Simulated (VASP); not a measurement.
# LiSi (Fd-3m) in VASP: a series of runs

One crystal, LiSi, is run at these levels: PBE; tasks: single point.

All numbers are computed with VASP 6.6.1; they aren't measurements. Logs are shortened: lines on timing, memory, paths and dates and some standing lists are left out, and cuts for length are marked.

**1. The structure**

The structure is cubic, space group Fd-3m (No. 227). The conventional cell has a = 6.221 Å, b = 6.221 Å, c = 6.221 Å, α = 90.00°, β = 90.00°, γ = 90.00°. Li (site symmetry -43m) has 4 Li at 2.69 Å and 4 Si at 2.69 Å as nearest neighbours. Si (site symmetry -43m) has 4 Li at 2.69 Å and 4 Si at 2.69 Å as nearest neighbours.

The cell comes from a database or a generator and needn't be the stable form of this composition.

**2. Single point, PBE**

Input file INCAR:

```
ALGO = Normal
EDIFF = 1E-7
ENCUT = 520
GGA = PE
ISIF = 2
ISMEAR = 1
LASPH = True
LCHARG = False
LREAL = False
LWAVE = False
NBANDS = 15
NELM = 100
PREC = Accurate
SIGMA = 0.2
```

Input file KPOINTS:

```
k-points
0
Gamma
  7 7 7
```

Input file POSCAR:

```
LiSi
1.0
    0.0000000000      3.1106050000      3.1106050000
    3.1106050000      0.0000000000      3.1106050000
    3.1106050000      3.1106050000      0.0000000000
Li Si
2 2
Direct
    0.5000000000      0.5000000000      0.5000000000
    0.7500000000      0.7500000000      0.7500000000
    0.2500000000      0.2500000000      0.2500000000
    0.0000000000      0.0000000000      0.0000000000
```

Potentials or basis: VASP PAW PBE potentials, release 64 (Li_sv, Si).

The run is started by

```console
cat potpaw_PBE.64/Li_sv/POTCAR potpaw_PBE.64/Si/POTCAR > POTCAR
mpirun -np 1 vasp_std > vasp.out
```

OUTCAR:

```text
EDIFF = 1E-7
   ENCUT = 520
   GGA = PE
   ISIF = 2
   ISMEAR = 1
   LASPH = True
   LREAL = False
   NELM = 100
   PREC = Accurate

 ion  position               nearest neighbor table
   1  0.500  0.500  0.500-   3 2.69   3 2.69   3 2.69   3 2.69
   2  0.750  0.750  0.750-   4 2.69   4 2.69   4 2.69   4 2.69
   3  0.250  0.250  0.250-   1 2.69   4 2.69   4 2.69   4 2.69   4 2.69   1 2.69   1 2.69   1 2.69

   4  0.000  0.000  0.000-   2 2.69   3 2.69   2 2.69   2 2.69   2 2.69   3 2.69   3 2.69   3 2.69

  LATTYP: Found a face centered cubic cell.
 ALAT       =     6.2212100000

  Lattice vectors:

 A1 = (   0.0000000000,   3.1106050000,   3.1106050000)
 A2 = (   3.1106050000,   0.0000000000,   3.1106050000)
 A3 = (   3.1106050000,   3.1106050000,   0.0000000000)

Analysis of symmetry for initial positions (statically):
=====================================================================
 Subroutine PRICEL returns:
 Original cell was already a primitive cell.

 Routine SETGRP: Setting up the symmetry group for a
 face centered cubic supercell.

 Subroutine GETGRP returns: Found 48 space group operations
 (whereof 24 operations were pure point group operations)
 out of a pool of 48 trial point group operations.

The static configuration has the point symmetry T_d .
 The point group associated with its full space group is O_h .

Analysis of symmetry for dynamics (positions and initial velocities):
=====================================================================
 Subroutine PRICEL returns:
 Original cell was already a primitive cell.

 Routine SETGRP: Setting up the symmetry group for a
 face centered cubic supercell.

 Subroutine GETGRP returns: Found 48 space group operations
 (whereof 24 operations were pure point group operations)
 out of a pool of 48 trial point group operations.

The dynamic configuration has the point symmetry T_d .
 The point group associated with its full space group is O_h .

 Subroutine INISYM returns: Found 48 space group operations
 (whereof 24 operations are pure point group operations),
 and found     1 'primitive' translations

----------------------------------------------------------------------------------------

                                     Primitive cell

  volume of cell :      60.1956

  direct lattice vectors                    reciprocal lattice vectors
     0.000000000  3.110605000  3.110605000    -0.160740435  0.160740435  0.160740435
     3.110605000  0.000000000  3.110605000     0.160740435 -0.160740435  0.160740435
     3.110605000  3.110605000  0.000000000     0.160740435  0.160740435 -0.160740435

  length of vectors
     4.399059778  4.399059778  4.399059778     0.278410600  0.278410600  0.278410600

  position of ions in fractional coordinates (direct lattice)
     0.500000000  0.500000000  0.500000000
     0.750000000  0.750000000  0.750000000
     0.250000000  0.250000000  0.250000000
     0.000000000  0.000000000  0.000000000

  ion indices of the primitive-cell ions
   primitive index   ion index
                 1           1
                 2           2
                 3           3
                 4           4

----------------------------------------------------------------------------------------

 KPOINTS: k-points

Automatic generation of k-mesh.
 Grid dimensions read from file:
 generate k-points for:    7    7    7

 Generating k-lattice:

  Cartesian coordinates                     Fractional coordinates (reciprocal lattice)
    -0.022962919  0.022962919  0.022962919     0.142857143  0.000000000  0.000000000
     0.022962919 -0.022962919  0.022962919     0.000000000  0.142857143  0.000000000
     0.022962919  0.022962919 -0.022962919     0.000000000  0.000000000  0.142857143

  Length of vectors
     0.039772943  0.039772943  0.039772943

  Shift w.r.t. Gamma in fractional coordinates (k-lattice)
     0.000000000  0.000000000  0.000000000

 Subroutine IBZKPT returns following result:
 ===========================================

 Found     20 irreducible k-points:

 Following reciprocal coordinates:
            Coordinates               Weight
  0.000000  0.000000  0.000000      1.000000
  0.142857  0.000000  0.000000      8.000000
  0.285714  0.000000  0.000000      8.000000
  0.428571  0.000000  0.000000      8.000000
  0.142857  0.142857  0.000000      6.000000
  0.285714  0.142857  0.000000     24.000000
[... 12 lines left out ...]
 -0.428571  0.428571  0.142857     24.000000
 -0.285714  0.428571  0.142857     24.000000
   k-points           NKPTS =     20   k-points in BZ     NKDIM =     20   number of bands    NBANDS=     15
   number of dos      NEDOS =    301   number of ions     NIONS =      4
   total plane-waves  NPLWV =  46656
   dimension x,y,z NGX =    36 NGY =   36 NGZ =   36
   dimension x,y,z NGXF=    72 NGYF=   72 NGZF=   72
   ions per type =               2   2
   NGX,Y,Z   is equivalent  to a cutoff of  13.60, 13.60, 13.60 a.u.
   NGXF,Y,Z  is equivalent  to a cutoff of  27.21, 27.21, 27.21 a.u.
 SYSTEM =  unknown system
   PREC   = accura    normal or accurate (medium, high low for compatibility)
   ISTART =      0    job   : 0-new  1-cont  2-samecut
   ICHARG =      2    charge: 1-file 2-atom 10-const
   ISPIN  =      1    spin polarized calculation?
   LNONCOLLINEAR =      F non collinear calculations
   LSORBIT =      F    spin-orbit coupling
   LASPH  =      T    aspherical Exc in radial PAW
   ENCUT  =  520.0 eV  38.22 Ry    6.18 a.u.   8.18  8.18  8.18*2*pi/ulx,y,z
   NELM   =    100;   NELMIN=  2; NELMDL= -5     # of ELM steps
   EDIFF  = 0.1E-06   stopping-criterion for ELM
   LREAL  =      F    real-space projection
   EDIFFG = 0.1E-05   stopping-criterion for IOM
   NSW    =      0    number of steps for IOM
   IBRION =     -1    ionic relax: 0-MD 1-quasi-New 2-CG
   NFREE  =      0    steps in history (QN), initial steepest desc. (CG)
   ISIF   =      2    stress and relaxation
   ISYM   =      2    0-nonsym 1-usesym 2-fastsym
   POTIM  = 0.5000    time-step for ionic-motion
   TEBEG  =    0.0;   TEEND  =   0.0 temperature during run
   PSTRESS=    0.0 pullay stress
   NELECT =      14.0000    total number of electrons
   NUPDOWN=      -1.0000    fix difference up-down
   EMIN   =  10.00;   EMAX   =-10.00  energy-range for DOS
   EFERMI =   0.00;   METHOD = LEGACY
   ISMEAR =     1;   SIGMA  =   0.20  broadening in eV -4-tet -1-fermi 0-gaus
   EFERMI_NEDOS =   21; number of points for ismear=-14 and -15
   IALGO  =     38    algorithm
   IMIX   =      4    mixing-type and parameters
     AMIX     =   0.40;   BMIX     =  1.00
     AMIX_MAG =   1.60;   BMIX_MAG =  1.00
  volume/ion in A,a.u.               =      15.05       101.55
  Fermi-wavevector in a.u.,A,eV,Ry     =   1.006768  1.902515 13.790612  1.013581
  Thomas-Fermi vector in A             =   2.139531
   LORBIT       =      0    0 simple, 1 ext, 2 COOP (PROOUT), +10 PAW based schemes
   GGA     = PE    functional components
   LHFCALC =     F    Hartree Fock is set to
   AEXX    =    0.0000 exact exchange contribution
   IVDW    =     0    specifies the selected vdW correction
   LEPSILON=     F    determine dielectric tensor
   LRPA    =     F    only Hartree local field effects (RPA)
 non-spin polarized calculation
 Methfessel and Paxton  Order N= 1 SIGMA  =   0.20
  energy-cutoff  :      520.00
  volume of cell :       60.20
 maximum number of plane-waves:      1639
 NGX is ok and might be reduce to    36
   NGX = 17   NGY = 17   NGZ = 17

 number of electron      14.0000015 magnetization

 Free energy of the ion-electron system (eV)
  ---------------------------------------------------
  ext. energy  EPLUGINS =         0.00000000
  ---------------------------------------------------
  free energy    TOTEN  =       -14.32565529 eV

  energy without entropy =      -14.31698690  energy(sigma->0) =      -14.32276582

 E-fermi :   5.7639     XC(G=0):  -9.4935

 val. band max:        5.7536112104   @ k =  -0.2857   0.4286   0.1429
 cond. band min:       5.8690653689   @ k =   0.4286   0.2857   0.0000
 fundamental gap:      0.1154541586
 Fermi energy:         5.7638818112

 k-point     1 :       0.0000    0.0000    0.0000
  band No.  band energies     occupation
      1     -40.7658      2.00000
      2     -40.7167      2.00000
      3      -5.3473      2.00000
      4       4.1486      2.00000
      5       4.4217      2.00000
      6       4.4217      2.00000
      7       4.4217      2.00000
      8       5.5593      2.05466
      9       5.5593      2.05466
     10       5.5593      2.05466
     11       9.9503      0.00000
     12       9.9503      0.00000
     13       9.9503      0.00000
     14      10.5839      0.00000
     15      10.7671      0.00000

 k-point     2 :       0.1429    0.0000    0.0000
  band No.  band energies     occupation
      1     -40.7639      2.00000
      2     -40.7183      2.00000
      3      -5.1731      2.00000
      4       2.1875      2.00000
      5       4.0232      2.00000
      6       4.0232      2.00000
      7       4.7162      2.00000
      8       6.0641     -0.05521
      9       6.0641     -0.05521
     10       7.1220     -0.00000
     11       8.9535     -0.00000
     12       8.9535     -0.00000
     13      10.1806      0.00000
     14      11.2193      0.00000
     15      12.5245      0.00000
[... 293 lines left out ...]
      3      -3.1473      2.00000
      4      -1.7713      2.00000
      5       1.3794      2.00000
      6       1.6475      2.00000
      7       5.7037      1.48494
      8       5.7329      1.25862
      9       8.4744     -0.00000
     10      10.0811      0.00000
     11      11.0128      0.00000
     12      11.8457      0.00000
     13      12.8698      0.00000
     14      13.5501      0.00000
     15      15.1927      0.00000

 k-point    20 :      -0.2857    0.4286    0.1429
  band No.  band energies     occupation
      1     -40.7443      2.00000
      2     -40.7375      2.00000
      3      -2.9018      2.00000
      4      -2.0437      2.00000
      5       1.0448      2.00000
      6       1.7343      2.00000
      7       5.7536      1.08679
      8       7.2268     -0.00000
      9       8.2868     -0.00000
     10       8.4444     -0.00000
     11      10.8651      0.00000
     12      11.1978      0.00000
     13      13.2129      0.00000
     14      13.3879      0.00000
     15      15.3829      0.00000

------------------------ aborting loop because EDIFF is reached ----------------------------------------

  FORCE on cell =-STRESS in cart. coord.  units (eV):
  Direction    XX          YY          ZZ          XY          YZ          ZX
  --------------------------------------------------------------------------------------
  -------------------------------------------------------------------------------------
  Total       -0.0760363     -0.0760363     -0.0760363      0.0000000      0.0000000      0.0000000
  in kB       -2.0237967     -2.0237967     -2.0237967      0.0000000      0.0000000      0.0000000
  external PRESSURE =      -2.0237967 kB  Pullay stress =       0.0000000 kB

 VOLUME and BASIS-vectors are now :
 -----------------------------------------------------------------------------
  energy-cutoff  :      520.00
  volume of cell :       60.20
      direct lattice vectors                 reciprocal lattice vectors
     0.000000000  3.110605000  3.110605000    -0.160740435  0.160740435  0.160740435
     3.110605000  0.000000000  3.110605000     0.160740435 -0.160740435  0.160740435
     3.110605000  3.110605000  0.000000000     0.160740435  0.160740435 -0.160740435

 POSITION                                       TOTAL-FORCE (eV/Angst)
 -----------------------------------------------------------------------------------
      3.11061      3.11061      3.11061        -0.000000     -0.000000     -0.000000
      4.66591      4.66591      4.66591         0.000000      0.000000      0.000000
      1.55530      1.55530      1.55530         0.000000     -0.000000     -0.000000
      0.00000      0.00000      0.00000         0.000000      0.000000      0.000000
 -----------------------------------------------------------------------------------
    total drift:                                0.000000      0.000000      0.000000

  FREE ENERGIE OF THE ION-ELECTRON SYSTEM (eV)
  ---------------------------------------------------
  free  energy   TOTEN  =       -14.3256552856 eV

  energy  without entropy=      -14.3169868966  energy(sigma->0) =      -14.32276582
```

It took 12 s on 1 thread of Intel Xeon 6975P-C (Granite Rapids), shared host; peak memory 0.19 GiB.

Results:

* Free energy: -14.3257 eV
* Band gap on the k mesh: none (metal or under the smearing width)

Caveat: the cutoff is under 1.25 times the usual one of these potentials, so pressure, stress and relaxed cells hold a basis-set (Pulay) error.

**3. Single point, PBE**

Input file INCAR:

```
PREC = Accurate
ENCUT = 520
EDIFF = 1E-7
ISMEAR = 1
SIGMA = 0.1
LREAL = F
LASPH = T
NELM = 100
ALGO = Normal
ISIF = 2
LWAVE = F
LCHARG = F
GGA = PE
NBANDS = 15
```

Input file KPOINTS:

```
regular mesh
0
Gamma
  7 7 7
```

POSCAR is that of step 2.

Potentials or basis: VASP PAW PBE potentials, release 64 (Li_sv, Si).

The run is started by

```console
cat potpaw_PBE.64/Li_sv/POTCAR potpaw_PBE.64/Si/POTCAR > POTCAR
mpirun -np 1 vasp_std > vasp.out
```

Run time: 12 s. Hardware: 1 thread of Intel Xeon 6975P-C (Granite Rapids), shared host; peak memory 0.19 GiB.

Results (log left out):

* Free energy: -14.3236 eV
* Band gap on the k mesh: none (metal or under the smearing width)

Levels at points of the mesh, in eV from the Fermi level:
```
           k point  band 5  band 6  band 7  band 8  band 9  band 10
(0.00, 0.00, 0.00)   -1.32   -1.32   -1.32   -0.19   -0.19    -0.19
```

Caveat: the cutoff is under 1.25 times the usual one of these potentials, so pressure, stress and relaxed cells hold a basis-set (Pulay) error.
